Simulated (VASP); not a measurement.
## A VASP 6.6.1 single-point calculation on TlF

INCAR

```
SIGMA = 0.02
EDIFF = 1E-7
LMAXMIX = 4
LASPH = .TRUE.
GGA = PE
NBANDS = 17
NSW = 0
ISIF = 2
LWAVE = .FALSE.
ENCUT = 520
PREC = Accurate
LCHARG = .FALSE.
IBRION = -1
NELM = 72
LREAL = .FALSE.
ISMEAR = -1
```

KPOINTS

```
KPOINTS created by Atomic Simulation Environment
0
Gamma
8 8 8
0 0 0
```

POSCAR

```
Tl F
 1.0000000000000000
     0.0000000000000000    2.7563748141000000    2.8794897487000002
     2.7560686215999999    0.0000000000000000    2.8794897487000002
     2.7560686215999999    2.7563748141000000    0.0000000000000000
 Tl  F
   1   1
Cartesian
  0.0000000000000000  0.0000000000000000  0.0000000000000000
  2.7560686215999999  2.7563748141000000  2.8794897487000002
```

The recommended PBE PAW datasets give the neutral cell 20 valence electrons.

Command

```
mpirun -np 1 vasp_std
```

Predict the outcome of this run.

It converged. Results: gap between bands v and c on the k mesh 2.08 eV; least direct gap on the k mesh 2.08 eV; pressure 1.7 GPa. Band v is the last that the valence electrons fill when counted band by band, and c is the next.

OSZICAR

```
N       E                     dE             d eps       ncg     rms          rms(c)
DAV:   1     0.101938700079E+03    0.10194E+03   -0.11007E+04  3350   0.109E+03
DAV:   2    -0.586912273957E+01   -0.10781E+03   -0.10450E+03  3721   0.263E+02
DAV:   3    -0.873683733997E+01   -0.28677E+01   -0.28615E+01  3920   0.400E+01
DAV:   4    -0.875002482197E+01   -0.13187E-01   -0.13187E-01  4164   0.303E+00
DAV:   5    -0.875013919781E+01   -0.11438E-03   -0.11437E-03  4008   0.278E-01    0.630E+00
DAV:   6    -0.748869674885E+01    0.12614E+01   -0.48578E+00  3324   0.183E+01    0.324E+00
DAV:   7    -0.745897442830E+01    0.29722E-01   -0.33175E-01  3417   0.359E+00    0.162E+00
DAV:   8    -0.743831835525E+01    0.20656E-01   -0.77751E-02  3395   0.238E+00    0.357E-01
DAV:   9    -0.743771492304E+01    0.60343E-03   -0.67676E-03  3898   0.489E-01    0.107E-01
DAV:  10    -0.743837631400E+01   -0.66139E-03   -0.11497E-03  3382   0.254E-01    0.515E-02
DAV:  11    -0.743828089078E+01    0.95423E-04   -0.19170E-04  3871   0.909E-02    0.184E-02
DAV:  12    -0.743827389375E+01    0.69970E-05   -0.42924E-05  3515   0.456E-02    0.395E-03
DAV:  13    -0.743827545368E+01   -0.15599E-05   -0.71444E-06  3669   0.144E-02    0.319E-03
DAV:  14    -0.743827507429E+01    0.37940E-06   -0.11267E-06  4025   0.728E-03    0.592E-04
DAV:  15    -0.743827503937E+01    0.34918E-07   -0.85673E-08  2983   0.164E-03
   1 F= -.74382750E+01 E0= -.74382750E+01  d E =-.185066E-12
```

Standard output (part)

```
POSCAR found type information on POSCAR TlF
 POSCAR found :  2 types and       2 ions
 LDA part: xc-table for (Slater+PW92), standard interpolation
 POSCAR, INCAR and KPOINTS ok, starting setup
 WAVECAR not read
 entering main loop
```

On sound settings PBE gives a gap of 2.08 eV on its mesh and a pressure of 1.7 GPa for the intended cell.

Run time: the VASP run behind this (2 atoms in its input) needed 63 s of wall time on one MPI rank of Intel Xeon Platinum 8488C. The host was shared with other jobs.
